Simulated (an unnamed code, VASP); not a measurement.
# MgCdSeS in two plane-wave programs, part 2 of 2

One calculation is typed for both programs; each brings its own data sets and cutoff. How far apart do they land? The cell is invented: As first built, before any earlier steps moved the atoms: it takes the ZnCdSeS structure with some of its atoms replaced by other elements, volume scaled by an estimate. It may not be a known or stable phase. The cell comes out of the VASP series on this material, whose earlier steps may have relaxed, scaled or displaced it; both programs get it as it stands.

VASP 6.6.1 and the unnamed code.

So far: The starting structure; the unnamed code: zone-centre phonons, PBE with D3(BJ).

### 3. VASP: zone-centre phonons, PBE with D3(BJ)

Level of this step: PBE with D3(BJ); plane waves and PAW (Cd, Se, S, Mg); invented cell (VASP).

The same cell, functional, mesh and smearing now go to VASP, with its own data sets and cutoff.

Lines of VASP's logs that name or quote its potential files are left out.

Contents of INCAR:

```
SYSTEM = MgCdSeS
PREC = Accurate
ENCUT = 400
EDIFF = 1E-08
NELM = 100
ISMEAR = -1
SIGMA = 0.05
LREAL = .FALSE.
ALGO = Normal
GGA = PE
IVDW = 12
NBANDS = 19
LORBIT = 11
LWAVE = .FALSE.
LCHARG = .FALSE.
KPAR = 2
IBRION = 6
NFREE = 2
POTIM = 0.015
ISIF = 2
NSW = 1
```

Contents of POSCAR:

```
MgCdSeS
1.0
    4.1477180915     -0.0000000035      0.0000000000
   -2.0738595516      3.5920294095      0.0000000000
    0.0000000000      0.0000000000      6.7863525304
Cd Se S Mg
1 1 1 1
Direct
    0.0000000000      0.0000000000      0.5157483855
    0.3333333300      0.6666666700      0.3624382654
    0.0000000000      0.0000000000      0.8895062893
    0.3333333300      0.6666666700      0.9843070599
```

Contents of KPOINTS:

```
Automatic mesh
0
Gamma
6 6 4
0 0 0
```

The projector-augmented-wave data sets are Cd, Se, S and Mg (PBE family, release 64).

Launch:

```
$ mpirun -np 2 vasp_std
```

Numbers of over 12 decimals in the logs are rounded to 6 here.

What it wrote:

```text
[banner, memory and clock lines left out]
running    2 mpi-ranks, on    1 nodes
 distrk:  each k-point on    1 cores,    2 groups
 distr:  one band on    1 cores,    1 groups

 POSCAR found type information on POSCAR CdSeS Mg
 POSCAR found :  4 types and       4 ions
 LDA part: xc-table for (Slater+PW92), standard interpolation
 POSCAR, INCAR and KPOINTS ok, starting setup
 FFT: planning ... GRIDC
 FFT: planning ... GRID_SOFT
 FFT: planning ... GRID
 WAVECAR not read
 entering main loop
       N       E                     dE             d eps       ncg     rms          rms(c)
DAV:   1     0.117688935531E+03    0.11769E+03   -0.96996E+03   912   0.943E+02
DAV:   2    -0.773114482099E+01   -0.12542E+03   -0.12193E+03  1072   0.235E+02
DAV:   3    -0.146650946952E+02   -0.69339E+01   -0.69135E+01  1113   0.554E+01
DAV:   4    -0.147227729213E+02   -0.57678E-01   -0.57653E-01  1134   0.524E+00
DAV:   5    -0.147234360139E+02   -0.66309E-03   -0.66307E-03  1124   0.545E-01    0.784E+00
DAV:   6    -0.137997247137E+02    0.92371E+00   -0.20871E+00  1009   0.127E+01    0.632E+00
DAV:   7    -0.137619557591E+02    0.37769E-01   -0.71115E-01  1073   0.460E+00    0.324E+00
DAV:   8    -0.137671892907E+02   -0.52335E-02   -0.61098E-02   996   0.262E+00    0.540E-01
DAV:   9    -0.137675024692E+02   -0.31318E-03   -0.10969E-02  1095   0.121E+00    0.114E-01
DAV:  10    -0.137679551683E+02   -0.45270E-03   -0.10410E-03   996   0.308E-01    0.883E-02
DAV:  11    -0.137681880497E+02   -0.23288E-03   -0.25097E-04  1039   0.949E-02    0.316E-02
DAV:  12    -0.137682464819E+02   -0.58432E-04   -0.84170E-05  1033   0.568E-02    0.977E-03
DAV:  13    -0.137682511635E+02   -0.46815E-05   -0.10103E-05  1108   0.259E-02    0.580E-03
DAV:  14    -0.137682514204E+02   -0.25690E-06   -0.97274E-07  1067   0.926E-03    0.378E-03
DAV:  15    -0.137682516625E+02   -0.24219E-06   -0.52112E-07   986   0.490E-03    0.934E-04
DAV:  16    -0.137682516559E+02    0.66752E-08   -0.27457E-08  1061   0.123E-03
   1 F= -.14950292E+02 E0= -.14950292E+02  d E =-.216426E-07
[... from here on, the cycles between the ionic steps are left out ...]
   2 F= -.14949703E+02 E0= -.14949703E+02  d E =-.217803E-07
   3 F= -.14949703E+02 E0= -.14949703E+02  d E =-.217806E-07
  10 F= -.14949677E+02 E0= -.14949677E+02  d E =-.216418E-07
  11 F= -.14949677E+02 E0= -.14949677E+02  d E =-.216375E-07
  12 F= -.14949597E+02 E0= -.14949597E+02  d E =-.224158E-07
  13 F= -.14949389E+02 E0= -.14949389E+02  d E =-.209248E-07
  14 F= -.14949716E+02 E0= -.14949716E+02  d E =-.216478E-07
  15 F= -.14949716E+02 E0= -.14949716E+02  d E =-.216473E-07
  16 F= -.14949496E+02 E0= -.14949496E+02  d E =-.187383E-07
 Finite differences progress:
  Degree of freedom:   8/  8
  Displacement:        1/  2
  Total:              15/ 16
 bond charge predicted
       N       E                     dE             d eps       ncg     rms          rms(c)
DAV:   1    -0.137677205591E+02   -0.33584E-03   -0.36536E-02   912   0.101E+00    0.110E-01
DAV:   2    -0.137678043751E+02   -0.83816E-04   -0.12578E-03  1186   0.194E-01    0.471E-02
DAV:   3    -0.137678075650E+02   -0.31899E-05   -0.10064E-04  1104   0.623E-02    0.209E-02
DAV:   4    -0.137678114897E+02   -0.39247E-05   -0.40482E-05  1137   0.433E-02    0.987E-03
DAV:   5    -0.137678129833E+02   -0.14937E-05   -0.19315E-05  1177   0.283E-02    0.556E-03
DAV:   6    -0.137678134552E+02   -0.47185E-06   -0.48847E-06   989   0.119E-02    0.381E-03
DAV:   7    -0.137678135505E+02   -0.95352E-07   -0.22266E-07  1104   0.249E-03    0.272E-03
DAV:   8    -0.137678136648E+02   -0.11428E-06   -0.92651E-08  1005   0.154E-03    0.801E-04
DAV:   9    -0.137678137093E+02   -0.44428E-07   -0.36551E-08  1009   0.999E-04    0.655E-04
DAV:  10    -0.137678136959E+02    0.13345E-07   -0.56522E-09   806   0.397E-04    0.141E-04
DAV:  11    -0.137678136898E+02    0.60795E-08   -0.17456E-09   465   0.213E-04
  17 F= -.14949783E+02 E0= -.14949783E+02  d E =-.249939E-07
 Finite differences progress:
  Degree of freedom:   8/  8
  Displacement:        2/  2
  Total:              16/ 16
```

Parts of OUTCAR (step 3):

```text
ion  position               nearest neighbor table
   1  0.000  0.000  0.516-   3 2.54   2 2.61   2 2.61   2 2.61
   2  0.333  0.667  0.362-   4 2.57   1 2.61   1 2.61   1 2.61
   3  0.000  0.000  0.890-   4 2.48   4 2.48   4 2.48   1 2.54
   4  0.333  0.667  0.984-   3 2.48   3 2.48   3 2.48   2 2.57

  LATTYP: Found a hexagonal cell.
 ALAT       =     4.1477180915
 C/A-ratio  =     1.6361653277

 Subroutine GETGRP returns: Found  6 space group operations
 (whereof  6 operations were pure point group operations)

The static configuration has the point symmetry C_3v.

 Found     24 irreducible k-points:

   k-points           NKPTS =     24   k-points in BZ     NKDIM =     24   number of bands    NBANDS=     19

   dimension x,y,z NGX =    28 NGY =   28 NGZ =   48
   dimension x,y,z NGXF=    56 NGYF=   56 NGZF=   96

   ENCUT  =  400.0 eV  29.40 Ry    5.42 a.u.   6.76  6.76 11.07*2*pi/ulx,y,z

   NELECT =      26.0000    total number of electrons

 k-points in reciprocal lattice and weights: Automatic mesh
   0.00000000  0.00000000  0.00000000       0.007
   0.16666667  0.00000000  0.00000000       0.042
   0.33333333  0.00000000  0.00000000       0.042
   0.50000000 -0.00000000  0.00000000       0.021
   0.16666667  0.16666667  0.00000000       0.042
   0.33333333  0.16666667  0.00000000       0.083
   0.33333333  0.33333333  0.00000000       0.014
   0.00000000  0.00000000  0.25000000       0.014
   0.16666667  0.00000000  0.25000000       0.042
[...]
0.33333333  0.16666667  0.50000000       0.083
   0.33333333  0.33333333  0.50000000       0.014

 Edisp (eV)   -1.18211

 average (electrostatic) potential at core
       1 -39.2616       2 -55.5581       3 -89.0175       4 -39.5092

 E-fermi :   2.3371

 k-point     1 :       0.0000    0.0000    0.0000
  band No.  band energies     occupation
    ...
      9      -0.1137      2.00000
     10      -0.1137      2.00000
     11       1.0022      2.00000
     12       1.5795      2.00000
     13       1.5795      2.00000
     14       3.0210      0.00000
     15       4.7182      0.00000
     16       7.7822      0.00000
     17       7.7822      0.00000
     18       7.9768      0.00000
    ...

 k-point     2 :       0.1667    0.0000    0.0000
  band No.  band energies     occupation
    ...
      9      -0.8080      2.00000
     10      -0.2646      2.00000
     11       0.2425      2.00000
     12       0.9393      2.00000
     13       1.3491      2.00000
     14       4.0896      0.00000
     15       5.4806      0.00000
     16       7.1910      0.00000
     17       7.8090      0.00000
     18       8.1864      0.00000
    ...

 k-point     3 :       0.3333    0.0000    0.0000
  band No.  band energies     occupation
    ...
      9      -1.7225      2.00000
     10      -1.1209      2.00000
     11      -0.5458      2.00000
     12       0.4003      2.00000
     13       0.9443      2.00000
     14       5.0798      0.00000
     15       5.3774      0.00000
     16       6.5860      0.00000
     17       7.8420      0.00000
     18       8.1263      0.00000
    ...

 Edisp (eV)   -1.18197

  Total       0.05336     0.05336    -0.14739    -0.00000    -0.00000     0.00000
  in kB       0.84552     0.84552    -2.33556    -0.00000    -0.00000     0.00000
  external pressure =       -0.21 kB  Pullay stress =        0.00 kB

  energy-cutoff  :      400.00
  volume of cell :      101.11
      direct lattice vectors                 reciprocal lattice vectors
     4.147718091 -0.000000003  0.000000000     0.241096424  0.139197113  0.000000000
    -2.073859552  3.592029409  0.000000000     0.000000000  0.278394157  0.000000000
     0.000000000  0.000000000  6.786352530     0.000000000  0.000000000  0.147354561

 POSITION                                       TOTAL-FORCE (eV/Angst)
 -----------------------------------------------------------------------------------
      0.00000      0.00000      3.50005         0.000000      0.000000     -0.018409
     -0.00000      2.39469      2.45963        -0.000000      0.000000     -0.050842
      0.00000      0.00000      6.03650        -0.000000      0.000000     -0.006699
     -0.00000      2.39469      6.66485         0.000000     -0.000000      0.075950
 -----------------------------------------------------------------------------------
    total drift:                                0.000014     -0.000001      0.000119

  FREE ENERGIE OF THE ION-ELECTRON SYSTEM (eV)
  ---------------------------------------------------
  free  energy   TOTEN  =       -14.9497825658 eV

  energy  without entropy=      -14.9497825408  energy(sigma->0) =      -14.94978255

 Eigenvectors and eigenvalues of the dynamical matrix
 ----------------------------------------------------

   1 f  =    9.558429 THz    60.057381 2PiTHz  318.834873 cm-1    39.530468 meV
             X         Y         Z           dx          dy          dz
      0.000000  0.000000  3.500050    -0.003355    0.004682   -0.000000
     -0.000000  2.394686  2.459634    -0.003123    0.004358    0.000000
      0.000000  0.000000  6.036503     0.388624   -0.542357   -0.000000
     -0.000000  2.394686  6.679855    -0.433824    0.605438   -0.000000

   2 f  =    9.558428 THz    60.057372 2PiTHz  318.834826 cm-1    39.530462 meV
             X         Y         Z           dx          dy          dz
      0.000000  0.000000  3.500050    -0.004682   -0.003355   -0.000000
     -0.000000  2.394686  2.459634    -0.004358   -0.003123   -0.000000
      0.000000  0.000000  6.036503     0.542357    0.388624    0.000000
     -0.000000  2.394686  6.679855    -0.605438   -0.433824   -0.000000

   3 f  =    8.217729 THz    51.633515 2PiTHz  274.113938 cm-1    33.985782 meV
             X         Y         Z           dx          dy          dz
      0.000000  0.000000  3.500050    -0.000000    0.000000   -0.016948
     -0.000000  2.394686  2.459634    -0.000000   -0.000000   -0.339524
      0.000000  0.000000  6.036503     0.000000    0.000000   -0.229154
     -0.000000  2.394686  6.679855    -0.000000   -0.000000    0.912099

   4 f  =    7.870643 THz    49.452707 2PiTHz  262.536383 cm-1    32.550348 meV
             X         Y         Z           dx          dy          dz
      0.000000  0.000000  3.500050     0.000000    0.000000    0.305053
     -0.000000  2.394686  2.459634    -0.000000   -0.000000    0.277095
      0.000000  0.000000  6.036503     0.000000    0.000000   -0.903437
     -0.000000  2.394686  6.679855     0.000000   -0.000000   -0.118162

   5 f  =    5.382754 THz    33.820838 2PiTHz  179.549333 cm-1    22.261270 meV
             X         Y         Z           dx          dy          dz
      0.000000  0.000000  3.500050    -0.359617    0.501875   -0.000000
     -0.000000  2.394686  2.459634     0.457045   -0.637844   -0.000000
      0.000000  0.000000  6.036503    -0.023749    0.033144    0.000000
     -0.000000  2.394686  6.679855    -0.021784    0.030401   -0.000000

   6 f  =    5.382753 THz    33.820833 2PiTHz  179.549306 cm-1    22.261267 meV
             X         Y         Z           dx          dy          dz
      0.000000  0.000000  3.500050     0.501875    0.359617    0.000000
     -0.000000  2.394686  2.459634    -0.637844   -0.457045    0.000000
      0.000000  0.000000  6.036503     0.033144    0.023749    0.000000
     -0.000000  2.394686  6.679855     0.030401    0.021784   -0.000000

   7 f  =    4.825676 THz    30.320619 2PiTHz  160.967239 cm-1    19.957385 meV
             X         Y         Z           dx          dy          dz
      0.000000  0.000000  3.500050     0.000000   -0.000000   -0.672513
     -0.000000  2.394686  2.459634    -0.000000    0.000000    0.699743
      0.000000  0.000000  6.036503    -0.000000    0.000000   -0.043465
     -0.000000  2.394686  6.679855    -0.000000    0.000000    0.237059

   8 f  =    1.514981 THz     9.518904 2PiTHz   50.534316 cm-1     6.265454 meV
             X         Y         Z           dx          dy          dz
      0.000000  0.000000  3.500050     0.231317   -0.322822   -0.000000
     -0.000000  2.394686  2.459634     0.145745   -0.203399   -0.000000
      0.000000  0.000000  6.036503    -0.381659    0.532638   -0.000000
     -0.000000  2.394686  6.679855    -0.344732    0.481102   -0.000000

   9 f  =    1.514980 THz     9.518903 2PiTHz   50.534309 cm-1     6.265453 meV
             X         Y         Z           dx          dy          dz
      0.000000  0.000000  3.500050    -0.322822   -0.231317   -0.000000
     -0.000000  2.394686  2.459634    -0.203399   -0.145745   -0.000000
      0.000000  0.000000  6.036503     0.532638    0.381659   -0.000000
     -0.000000  2.394686  6.679855     0.481102    0.344732   -0.000000

  10 f/i=    0.003486 THz     0.021902 2PiTHz    0.116276 cm-1     0.014416 meV
             X         Y         Z           dx          dy          dz
      0.000000  0.000000  3.500050    -0.000000    0.000000   -0.674079
     -0.000000  2.394686  2.459634    -0.000000    0.000000   -0.564182
      0.000000  0.000000  6.036503    -0.000000    0.000000   -0.359723
     -0.000000  2.394686  6.679855    -0.000000    0.000000   -0.312916

  11 f/i=    0.019154 THz     0.120346 2PiTHz    0.638899 cm-1     0.079213 meV
             X         Y         Z           dx          dy          dz
      0.000000  0.000000  3.500050    -0.551959   -0.395453   -0.000000
     -0.000000  2.394686  2.459634    -0.461010   -0.330292   -0.000000
      0.000000  0.000000  6.036503    -0.286011   -0.204913   -0.000000
     -0.000000  2.394686  6.679855    -0.248624   -0.178128   -0.000000

  12 f/i=    0.019154 THz     0.120346 2PiTHz    0.638899 cm-1     0.079213 meV
             X         Y         Z           dx          dy          dz
      0.000000  0.000000  3.500050     0.395453   -0.551959   -0.000000
     -0.000000  2.394686  2.459634     0.330292   -0.461010   -0.000000
      0.000000  0.000000  6.036503     0.204913   -0.286011   -0.000000
     -0.000000  2.394686  6.679855     0.178128   -0.248624   -0.000000

 ELASTIC MODULI CONTR FROM IONIC RELAXATION (kBar)
 Direction    XX          YY          ZZ          XY          YZ          ZX
 --------------------------------------------------------------------------------
 XX        -351.0708    116.7507    168.7863      0.0000    -70.6838      0.0000
 YY         116.7507   -351.0709    168.7863      0.0000     70.6838     -0.0000
 ZZ         168.7863    168.7863   -382.4008     -0.0000      0.0000      0.0000
 XY           0.0000      0.0000     -0.0000   -233.9108     -0.0000    -70.6838
 YZ         -70.6838     70.6838      0.0000     -0.0000   -106.1309      0.0000
 ZX           0.0000     -0.0000      0.0000    -70.6838      0.0000   -106.1309
 --------------------------------------------------------------------------------

 total charge
# of ion       s       p       d       tot
------------------------------------------
    1        0.442   0.333   9.554  10.329
    2        1.439   2.443   0.020   3.902
    3        1.314   2.464   0.000   3.777
    4        0.161   0.135   0.034   0.331
--------------------------------------------------
tot          3.356   5.374   9.609  18.339

[... 3 further parts left out ...]
```

CONTCAR:

```
MgCdSeS
   1.00000000000000
     4.1477180914999998   -0.0000000035000000    0.0000000000000000
    -2.0738595516000000    3.5920294094999998    0.0000000000000000
     0.0000000000000000    0.0000000000000000    6.7863525304000003
  Cd              Se              S               Mg
     1     1     1     1
Direct
     0.0000000000000000    0.0000000000000000    0.5157483854999967
     0.3333333300000021    0.6666666699999979    0.3624382654000016
     0.0000000000000000    0.0000000000000000    0.8895062893000016
     0.3333333300000021    0.6666666699999978    0.9820967414803738
```

### 4. Comparison

Known differences besides the PAW data sets themselves: the data sets hold 52 valence electrons in the unnamed code (default PAW (the set named soft_2) files) and 26 in VASP; the cutoff is 420 eV in the unnamed code and 400 eV in VASP; VASP leaves aspherical gradient terms in its spheres out (LASPH is not set), the unnamed code keeps them; the unnamed code takes the dispersion share of the force constants at frozen C6 weights, VASP differentiates the full forces; VASP uses finite displacements, the unnamed code perturbation theory. Total energies have different zeros and are not compared.

Compared:

```
            quantity  unnamed  VASP  difference
  mode 4 to 5 (cm⁻¹)    51.7   50.5     +2.29 %
       mode 6 (cm⁻¹)   159.9  161.0     -0.64 %
  mode 7 to 8 (cm⁻¹)   176.9  179.5     -1.49 %
       mode 9 (cm⁻¹)   259.7  262.5     -1.07 %
      mode 10 (cm⁻¹)   273.4  274.1     -0.24 %
mode 11 to 12 (cm⁻¹)   319.0  318.8     +0.05 %
```

### 5. Results

- difference in mode 4 to 5 (zone-centre phonons, PBE with D3(BJ)): 2.3 %

**Reading.** The difference in mode 4 to 5 is 2.3 % (zone-centre phonons, PBE with D3(BJ)), within the 3 % picked in this series as the mark of a large difference. Differences of this kind measure data sets and numerical settings, not the functional's error against experiment.

[Lines on the potential files, build, host, timing and source positions are cut from VASP's logs without a mark.]

[Logs are printed without paths, hosts, clocks, repeated set-up lines and the standing remarks that a program may print on its own settings, such as how far it seeks lower states.]

[Hosts, paths, dates, database ids (printed as entryN), source tags and the programs' standing remarks are cut or masked in the printed files.]
